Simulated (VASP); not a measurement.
# Gap, carriers and strain in Ca2Ge (Fm-3m), part 7 of 9

Wanted: where the band edges of Ca2Ge lie, how heavy the carriers are and how strain moves the gap. The start is a computed cell from the Materials Project.

VASP 6.6.1, plane waves and PAW; the level of theory is named at each step.

So far, least gap on mesh and path (eV): step 3 (bands on a dense mesh, LDA) 0.545; step 5 (bands with spin-orbit coupling, LDA, spin-orbit coupling) 0.512; step 8 (bands on the mesh of the strain series, LDA) 0.545; step 10 (bands of the strained cell, strain hydrostatic -0.5 %, LDA) 0.526.

### 12. Bands of the strained cell, strain hydrostatic 0.5 %

Level of this step: LDA; plane waves and PAW (Ca_sv, Ge_d) (VASP).

Input file INCAR:

```
SYSTEM = Ca2Ge
PREC = Accurate
ENCUT = 410
EDIFF = 1E-06
NELM = 100
ISMEAR = 0
SIGMA = 0.02
LREAL = .FALSE.
ALGO = Normal
GGA = CA
NBANDS = 30
LORBIT = 11
LWAVE = .FALSE.
LCHARG = .FALSE.
KPAR = 4
ISIF = 2
```

Input file POSCAR:

```
Ca2Ge
1.0
    0.0000000000      3.6116735250      3.6116735250
    3.6116735250      0.0000000000      3.6116735250
    3.6116735250      3.6116735250      0.0000000000
Ca Ge
2 1
Direct
    0.7500000000      0.7500000000      0.7500000000
    0.2500000000      0.2500000000      0.2500000000
    0.0000000000      0.0000000000      0.0000000000
```

Input file KPOINTS:

```
Automatic mesh
0
Gamma
8 8 8
0 0 0
```

Input file KPOINTS_OPT:

```
Line mode
16
Line-mode
Reciprocal
  0.00000000   0.00000000   0.00000000 GAMMA
  0.50000000   0.00000000   0.50000000 X

  0.50000000   0.00000000   0.50000000 X
  0.50000000   0.25000000   0.75000000 W

  0.50000000   0.25000000   0.75000000 W
  0.37500000   0.37500000   0.75000000 K

  0.37500000   0.37500000   0.75000000 K
  0.00000000   0.00000000   0.00000000 GAMMA

  0.00000000   0.00000000   0.00000000 GAMMA
  0.50000000   0.50000000   0.50000000 L

  0.50000000   0.50000000   0.50000000 L
  0.62500000   0.25000000   0.62500000 U

  0.62500000   0.25000000   0.62500000 U
  0.50000000   0.25000000   0.75000000 W

  0.50000000   0.25000000   0.75000000 W
  0.50000000   0.50000000   0.50000000 L

  0.50000000   0.50000000   0.50000000 L
  0.37500000   0.37500000   0.75000000 K

  0.62500000   0.25000000   0.62500000 U
  0.50000000   0.00000000   0.50000000 X
```

The projector-augmented-wave data sets are Ca_sv and Ge_d (LDA family, release 64).

Run with:

```console
mpirun -np 4 vasp_std
```

Output:

```text
[... set-up lines as in an earlier step ...]
 entering main loop
       N       E                     dE             d eps       ncg     rms          rms(c)
DAV:   1     0.315647490678E+03    0.31565E+03   -0.14409E+04  2054   0.153E+03
DAV:   2     0.288521487978E+02   -0.28680E+03   -0.27600E+03  1772   0.537E+02
DAV:   3    -0.757920942523E+01   -0.36431E+02   -0.36077E+02  2190   0.117E+02
DAV:   4    -0.121548954074E+02   -0.45757E+01   -0.45390E+01  3364   0.346E+01
[...]
DAV:  11    -0.115049401493E+02    0.51324E-04   -0.86055E-05  2098   0.536E-02    0.135E-02
DAV:  12    -0.115049331979E+02    0.69514E-05   -0.24161E-05  2152   0.339E-02    0.271E-03
DAV:  13    -0.115049334159E+02   -0.21796E-06   -0.22133E-06  1938   0.802E-03
   1 F= -.11504933E+02 E0= -.11504933E+02  d E =-.613779E-21
 Start KPOINTS_OPT (optional k-point list driver)
k-point batch [1-29\160]
       N       E                     dE             ncg
DAV:   1    -0.815768109733E+04   -0.26269E+05     2068
DAV:   2    -0.162062785658E+05   -0.80486E+04     1776
DAV:   3    -0.172811863104E+05   -0.10749E+04     2610
DAV:   4    -0.173578346946E+05   -0.76648E+02     2868
DAV:   5    -0.173597380806E+05   -0.19034E+01     2396
DAV:   6    -0.173597635819E+05   -0.25501E-01     2512
DAV:   7    -0.173597645093E+05   -0.92736E-03     2406
DAV:   8    -0.173597645307E+05   -0.21465E-04     2462
DAV:   9    -0.173597645311E+05   -0.36836E-06     1434
[...]
k-point batch [146-160\160]
       N       E                     dE             ncg
DAV:   1     0.738956616077E+04   -0.16702E+05     1038
DAV:   2     0.309115152591E+04   -0.42984E+04      934
DAV:   3     0.252457662422E+04   -0.56657E+03     1378
DAV:   4     0.248272903491E+04   -0.41848E+02     1498
DAV:   5     0.248166076923E+04   -0.10683E+01     1204
DAV:   6     0.248164998921E+04   -0.10780E-01     1198
DAV:   7     0.248164951624E+04   -0.47297E-03     1226
DAV:   8     0.248164950363E+04   -0.12612E-04     1314
DAV:   9     0.248164950345E+04   -0.17408E-06      708
```

The job ended after 1.9 min (4 MPI ranks of AMD EPYC 7R43, shared host; peak memory 0.83 GiB; 7.7 min of CPU time).

From OUTCAR (step 12):

```text
  Total       -1.7978470     -1.7978470     -1.7978470      0.0000000      0.0000000      0.0000000
  in kB      -30.5708747    -30.5708747    -30.5708747      0.0000000      0.0000000      0.0000000
  external PRESSURE =     -30.5708747 kB  Pullay stress =       0.0000000 kB

  FREE ENERGIE OF THE ION-ELECTRON SYSTEM (eV)
  ---------------------------------------------------
  free  energy   TOTEN  =       -11.5049334159 eV

  energy  without entropy=      -11.5049334159  energy(sigma->0) =      -11.50493342

[... 3 parts as in an earlier step ...]

[... 1 further part left out ...]
[key lines of the parts left out:]
E-fermi :   2.0523
```

Electronic bands along the path, in eV, zero at the valence-band top; v1 is the highest filled band, c1 the lowest empty one:

```csv
point,v4,v3,v2,v1,c1,c2,c3,c4
Γ,-7.27,-0.38,-0.38,-0.38,1.13,1.82,1.82,4.90
0.47 of the way,-6.97,-1.46,-0.20,-0.20,1.56,2.07,2.96,3.21
X,-6.57,-1.97,0.00,0.00,0.56,1.63,2.44,3.79
0.53 of the way,-6.57,-1.75,-0.53,-0.20,0.90,2.08,2.53,3.55
W,-6.56,-1.23,-1.23,-0.31,1.14,2.51,2.51,3.35
0.47 of the way,-6.57,-1.48,-0.98,-0.19,1.08,2.38,2.59,3.29
K,-6.58,-1.59,-0.92,0.00,0.98,2.30,2.63,3.25
0.53 of the way,-6.95,-1.44,-0.38,-0.18,1.92,2.05,3.12,3.57
Γ,-7.27,-0.38,-0.38,-0.38,1.13,1.82,1.82,4.90
0.47 of the way,-7.04,-1.32,-0.24,-0.24,1.98,1.98,2.57,3.76
L,-6.73,-1.93,-0.06,-0.06,2.39,2.39,2.47,2.90
0.47 of the way,-6.67,-1.75,-0.58,-0.04,1.66,2.54,2.76,3.20
U,-6.58,-1.59,-0.92,0.00,0.98,2.30,2.63,3.25
0.53 of the way,-6.57,-1.48,-0.98,-0.19,1.08,2.38,2.59,3.29
W,-6.56,-1.23,-1.23,-0.31,1.14,2.51,2.51,3.35
0.47 of the way,-6.64,-1.62,-0.80,-0.08,1.45,2.52,2.80,3.01
L,-6.73,-1.93,-0.06,-0.06,2.39,2.39,2.47,2.90
0.47 of the way,-6.67,-1.75,-0.58,-0.04,1.66,2.54,2.76,3.20
K,-6.58,-1.59,-0.92,0.00,0.98,2.30,2.63,3.25
jump to U,-6.58,-1.59,-0.92,0.00,0.98,2.30,2.63,3.25
0.53 of the way,-6.57,-1.88,-0.32,0.00,0.70,1.85,2.48,3.65
X,-6.57,-1.97,0.00,0.00,0.56,1.63,2.44,3.79
```

Of the projections kept (Ca, Ge), the largest for each band there; the rest of the weight can lie on other orbitals:

```
point       v4       v3       v2       v1       c1       c2       c3       c4
    Γ  Ge 0.94  Ge 0.55  Ge 0.55  Ge 0.55  Ge 0.73  Ca 0.97  Ca 0.97  Ca 0.95
    X  Ge 0.95  Ge 0.57  Ge 0.77  Ge 0.77  Ca 0.94  Ca 0.95  Ca 1.00  Ca 0.99
    W  Ge 0.95  Ge 0.61  Ge 0.61  Ge 0.75  Ca 0.75  Ca 0.94  Ca 0.94  Ca 0.97
    K  Ge 0.95  Ge 0.59  Ge 0.66  Ge 0.72  Ca 0.88  Ca 0.86  Ca 0.99  Ca 0.98
    Γ  Ge 0.94  Ge 0.55  Ge 0.55  Ge 0.55  Ge 0.73  Ca 0.97  Ca 0.97  Ca 0.95
    L  Ge 0.95  Ge 0.62  Ge 0.63  Ge 0.63  Ca 0.96  Ca 0.96  Ca 0.73  Ca 0.85
```

For the least gap on mesh and path, step 8 gave 0.545 eV; this run, with strain hydrostatic 0.5 %, gives 0.563 eV.

### 13. Strained cell, atoms relaxed, strain along x -0.5 %

Edit INCAR of step 12 so:

```diff
@@ -10,3 +10,3 @@
 GGA = CA
-NBANDS = 30
+NBANDS = 23
 LORBIT = 11
@@ -15,2 +15,5 @@
 KPAR = 4
+IBRION = 2
+NSW = 30
 ISIF = 2
+EDIFFG = -0.003
```

Input file POSCAR:

```
Ca2Ge
1.0
    0.0000000000      3.5937050000      3.5937050000
    3.5757364750      0.0000000000      3.5937050000
    3.5757364750      3.5937050000      0.0000000000
Ca Ge
2 1
Direct
    0.7500000000      0.7500000000      0.7500000000
    0.2500000000      0.2500000000      0.2500000000
    0.0000000000      0.0000000000      0.0000000000
```

KPOINTS is that of step 12.

Run with:

```console
mpirun -np 4 vasp_std
```

Output:

```text
[... set-up lines as in an earlier step ...]
 entering main loop
       N       E                     dE             d eps       ncg     rms          rms(c)
DAV:   1     0.295332178225E+03    0.29533E+03   -0.15419E+04  3003   0.205E+03
DAV:   2     0.219912550561E+02   -0.27334E+03   -0.26722E+03  2784   0.589E+02
DAV:   3    -0.787464740318E+01   -0.29866E+02   -0.29615E+02  3453   0.139E+02
DAV:   4    -0.121772331841E+02   -0.43026E+01   -0.42906E+01  5338   0.379E+01
[...]
DAV:  11    -0.115352756075E+02    0.27477E-04   -0.17019E-04  3745   0.691E-02    0.956E-03
DAV:  12    -0.115352720405E+02    0.35670E-05   -0.32286E-05  3215   0.249E-02    0.287E-03
DAV:  13    -0.115352720730E+02   -0.32473E-07   -0.36189E-06  3335   0.194E-02
   1 F= -.11535272E+02 E0= -.11535272E+02  d E =-.115353E+02
[...]
reached required accuracy - stopping structural energy minimisation
```

Run time: 57 s. Hardware: 4 MPI ranks; peak memory 0.78 GiB.

From OUTCAR (step 13):

```text
  Total       -1.2952050     -1.4883523     -1.4883523     -0.0000000      0.0000000      0.0000000
  in kB      -22.4682248    -25.8187955    -25.8187955     -0.0000000      0.0000000      0.0000000
  external PRESSURE =     -24.7019386 kB  Pullay stress =       0.0000000 kB

 POSITION                                       TOTAL-FORCE (eV/Angst)
 -----------------------------------------------------------------------------------
      5.36360      5.39056      5.39056         0.000000      0.000000      0.000000
      1.78787      1.79685      1.79685        -0.000000     -0.000000     -0.000000
      0.00000      0.00000      0.00000        -0.000000     -0.000000      0.000000
 -----------------------------------------------------------------------------------
    total drift:                                0.000000      0.000000      0.000000

  FREE ENERGIE OF THE ION-ELECTRON SYSTEM (eV)
  ---------------------------------------------------
  free  energy   TOTEN  =       -11.5352720730 eV

  energy  without entropy=      -11.5352720730  energy(sigma->0) =      -11.53527207

[... 1 part as in an earlier step ...]

[... 3 further parts left out ...]
[key lines of the parts left out:]
E-fermi :   2.1805
```

The run keeps the 16 symmetry operations of its start, so it cannot find a distortion of lower symmetry.

The forces vanish from the start, and no atom moves.

### 14. Bands of the strained cell, strain along x -0.5 %

Edit INCAR of step 13 so:

```diff
@@ -10,3 +10,3 @@
 GGA = CA
-NBANDS = 23
+NBANDS = 30
 LORBIT = 11
@@ -15,5 +15,2 @@
 KPAR = 4
-IBRION = 2
-NSW = 30
 ISIF = 2
-EDIFFG = -0.003
```

POSCAR is that of step 13.

KPOINTS is that of step 13.

Input file KPOINTS_OPT:

```
Line mode
16
Line-mode
Reciprocal
  0.00000000   0.00000000   0.00000000 GAMMA
  0.50000000   0.00000000   0.50000000 X

  0.50000000   0.00000000   0.50000000 X
  0.75251888   0.25251888   0.50000000 Y

  0.75251888   0.25251888   0.50000000 Y
  0.75251888   0.37625944   0.37625944 S

  0.75251888   0.37625944   0.37625944 S
  0.00000000   0.00000000   0.00000000 GAMMA

  0.00000000   0.00000000   0.00000000 GAMMA
  0.00000000  -0.50000000  -0.50000000 Z

  0.00000000  -0.50000000  -0.50000000 Z
  0.24748112  -0.37625944  -0.37625944 S1

  0.24748112  -0.37625944  -0.37625944 S1
  0.50000000   0.00000000   0.00000000 N

  0.50000000   0.00000000   0.00000000 N
  0.50000000  -0.25000000   0.25000000 P

  0.50000000  -0.25000000   0.25000000 P
  0.24748112  -0.50000000  -0.25251888 Y1

  0.24748112  -0.50000000  -0.25251888 Y1
  0.00000000  -0.50000000  -0.50000000 Z

  0.50000000   0.00000000   0.50000000 X
  0.50000000  -0.25000000   0.25000000 P
```

Run with:

```console
mpirun -np 4 vasp_std
```

Output:

```text
[... set-up lines as in an earlier step ...]
 entering main loop
       N       E                     dE             d eps       ncg     rms          rms(c)
DAV:   1     0.311139921348E+03    0.31114E+03   -0.14580E+04  4238   0.158E+03
DAV:   2     0.284870061654E+02   -0.28265E+03   -0.27222E+03  3656   0.535E+02
DAV:   3    -0.748776330658E+01   -0.35975E+02   -0.35613E+02  4328   0.118E+02
DAV:   4    -0.121878106902E+02   -0.47000E+01   -0.46656E+01  6874   0.347E+01
[...]
DAV:  11    -0.115352789201E+02    0.34559E-04   -0.62325E-05  4282   0.478E-02    0.135E-02
DAV:  12    -0.115352719247E+02    0.69953E-05   -0.20422E-05  4264   0.342E-02    0.274E-03
DAV:  13    -0.115352720899E+02   -0.16513E-06   -0.20905E-06  3862   0.759E-03
   1 F= -.11535272E+02 E0= -.11535272E+02  d E =-.279317E-11
 Start KPOINTS_OPT (optional k-point list driver)
k-point batch [1-59\176]
       N       E                     dE             ncg
DAV:   1    -0.159736099168E+05   -0.57790E+05     4154
DAV:   2    -0.326803905487E+05   -0.16707E+05     3632
DAV:   3    -0.349214413216E+05   -0.22411E+04     5268
DAV:   4    -0.350877868216E+05   -0.16635E+03     5848
DAV:   5    -0.350918416878E+05   -0.40549E+01     4746
DAV:   6    -0.350918882807E+05   -0.46593E-01     5106
DAV:   7    -0.350918900944E+05   -0.18137E-02     4850
DAV:   8    -0.350918901360E+05   -0.41525E-04     4990
DAV:   9    -0.350918901369E+05   -0.89034E-06     2878
[...]
k-point batch [119-176\176]
       N       E                     dE             ncg
DAV:   1    -0.151616907709E+05   -0.66397E+05     4142
DAV:   2    -0.314820033601E+05   -0.16320E+05     3550
DAV:   3    -0.336341224029E+05   -0.21521E+04     5116
DAV:   4    -0.338023862246E+05   -0.16826E+03     5782
DAV:   5    -0.338064152067E+05   -0.40290E+01     4584
DAV:   6    -0.338064652345E+05   -0.50028E-01     5036
DAV:   7    -0.338064673390E+05   -0.21045E-02     4782
DAV:   8    -0.338064673817E+05   -0.42758E-04     4864
DAV:   9    -0.338064673824E+05   -0.71713E-06     2694
```

Elapsed: 2.8 min, on 4 MPI ranks; peak memory 1.1 GiB.

OUTCAR, selected parts (step 14):

```text
  Total       -1.2933348     -1.4865105     -1.4865105     -0.0000000      0.0000000     -0.0000000
  in kB      -22.4357805    -25.7868457    -25.7868457     -0.0000000      0.0000000     -0.0000000
  external PRESSURE =     -24.6698240 kB  Pullay stress =       0.0000000 kB

 POSITION                                       TOTAL-FORCE (eV/Angst)
 -----------------------------------------------------------------------------------
      5.36360      5.39056      5.39056        -0.000000      0.000000      0.000000
      1.78787      1.79685      1.79685         0.000000     -0.000000     -0.000000
      0.00000      0.00000      0.00000        -0.000000      0.000000     -0.000000
 -----------------------------------------------------------------------------------
    total drift:                                0.000000      0.000000      0.000000

  FREE ENERGIE OF THE ION-ELECTRON SYSTEM (eV)
  ---------------------------------------------------
  free  energy   TOTEN  =       -11.5352720899 eV

  energy  without entropy=      -11.5352720899  energy(sigma->0) =      -11.53527209

[... 1 part as in an earlier step ...]

[... 2 further parts left out ...]
[key lines of the parts left out:]
E-fermi :   2.1219
```

The run ends at a pressure of -2.47 GPa.

### 15. Strained cell, atoms relaxed, strain along x 0.5 %

Edit INCAR of step 14 so:

```diff
@@ -10,3 +10,3 @@
 GGA = CA
-NBANDS = 30
+NBANDS = 23
 LORBIT = 11
@@ -15,2 +15,5 @@
 KPAR = 4
+IBRION = 2
+NSW = 30
 ISIF = 2
+EDIFFG = -0.003
```

Input file POSCAR:

```
Ca2Ge
1.0
    0.0000000000      3.5937050000      3.5937050000
    3.6116735250      0.0000000000      3.5937050000
    3.6116735250      3.5937050000      0.0000000000
Ca Ge
2 1
Direct
    0.7500000000      0.7500000000      0.7500000000
    0.2500000000      0.2500000000      0.2500000000
    0.0000000000      0.0000000000      0.0000000000
```

KPOINTS is that of step 14.

Run with:

```console
mpirun -np 4 vasp_std
```

Output:

```text
[... set-up lines as in an earlier step ...]
 entering main loop
       N       E                     dE             d eps       ncg     rms          rms(c)
DAV:   1     0.292897776850E+03    0.29290E+03   -0.15562E+04  3003   0.199E+03
DAV:   2     0.215630095940E+02   -0.27133E+03   -0.26567E+03  2833   0.584E+02
DAV:   3    -0.795092997369E+01   -0.29514E+02   -0.29332E+02  3459   0.138E+02
DAV:   4    -0.121611804798E+02   -0.42103E+01   -0.41995E+01  5362   0.378E+01
[...]
DAV:  11    -0.115208637965E+02    0.24160E-04   -0.17584E-04  3775   0.685E-02    0.966E-03
DAV:  12    -0.115208617745E+02    0.20220E-05   -0.23917E-05  3315   0.224E-02    0.274E-03
DAV:  13    -0.115208617039E+02    0.70603E-07   -0.25278E-06  3108   0.156E-02
   1 F= -.11520862E+02 E0= -.11520862E+02  d E =-.115209E+02
[...]
reached required accuracy - stopping structural energy minimisation
```

Run time: 67 s. Hardware: 4 MPI ranks; peak memory 0.8 GiB; 4.4 min of CPU time.

OUTCAR, selected parts (step 15):

```text
  Total       -1.7480488     -1.5548264     -1.5548264     -0.0000000      0.0000000      0.0000000
  in kB      -30.0220811    -26.7035606    -26.7035606     -0.0000000      0.0000000      0.0000000
  external PRESSURE =     -27.8097341 kB  Pullay stress =       0.0000000 kB

 POSITION                                       TOTAL-FORCE (eV/Angst)
 -----------------------------------------------------------------------------------
      5.41751      5.39056      5.39056        -0.000000     -0.000000     -0.000000
      1.80584      1.79685      1.79685         0.000000      0.000000      0.000000
      0.00000      0.00000      0.00000        -0.000000     -0.000000      0.000000
 -----------------------------------------------------------------------------------
    total drift:                                0.000000      0.000000      0.000000

  FREE ENERGIE OF THE ION-ELECTRON SYSTEM (eV)
  ---------------------------------------------------
  free  energy   TOTEN  =       -11.5208617039 eV

  energy  without entropy=      -11.5208617039  energy(sigma->0) =      -11.52086170

[... 2 parts as in an earlier step ...]

[... 2 further parts left out ...]
[key lines of the parts left out:]
E-fermi :   2.0991
```

The forces vanish from the start, and no atom moves.

[end of part 7 of 9]

[Lines on the potential files, build, host, timing and source positions are cut from VASP's logs without a mark.]

[Logs are printed without paths, hosts, clocks, repeated set-up lines and the standing remarks that a program may print on its own settings, such as how far it seeks lower states.]

[Hosts, paths, dates, database ids (printed as entryN), source tags and the programs' standing remarks are cut or masked in the printed files.]

[In band tables of VASP the shares of atoms and orbitals are scaled to a sum of 1 inside the atoms' spheres.]

[Gaps and slopes under strain along one axis are those of the sampled path and mesh points; where strain splits equal valleys, another of them can be the edge.]
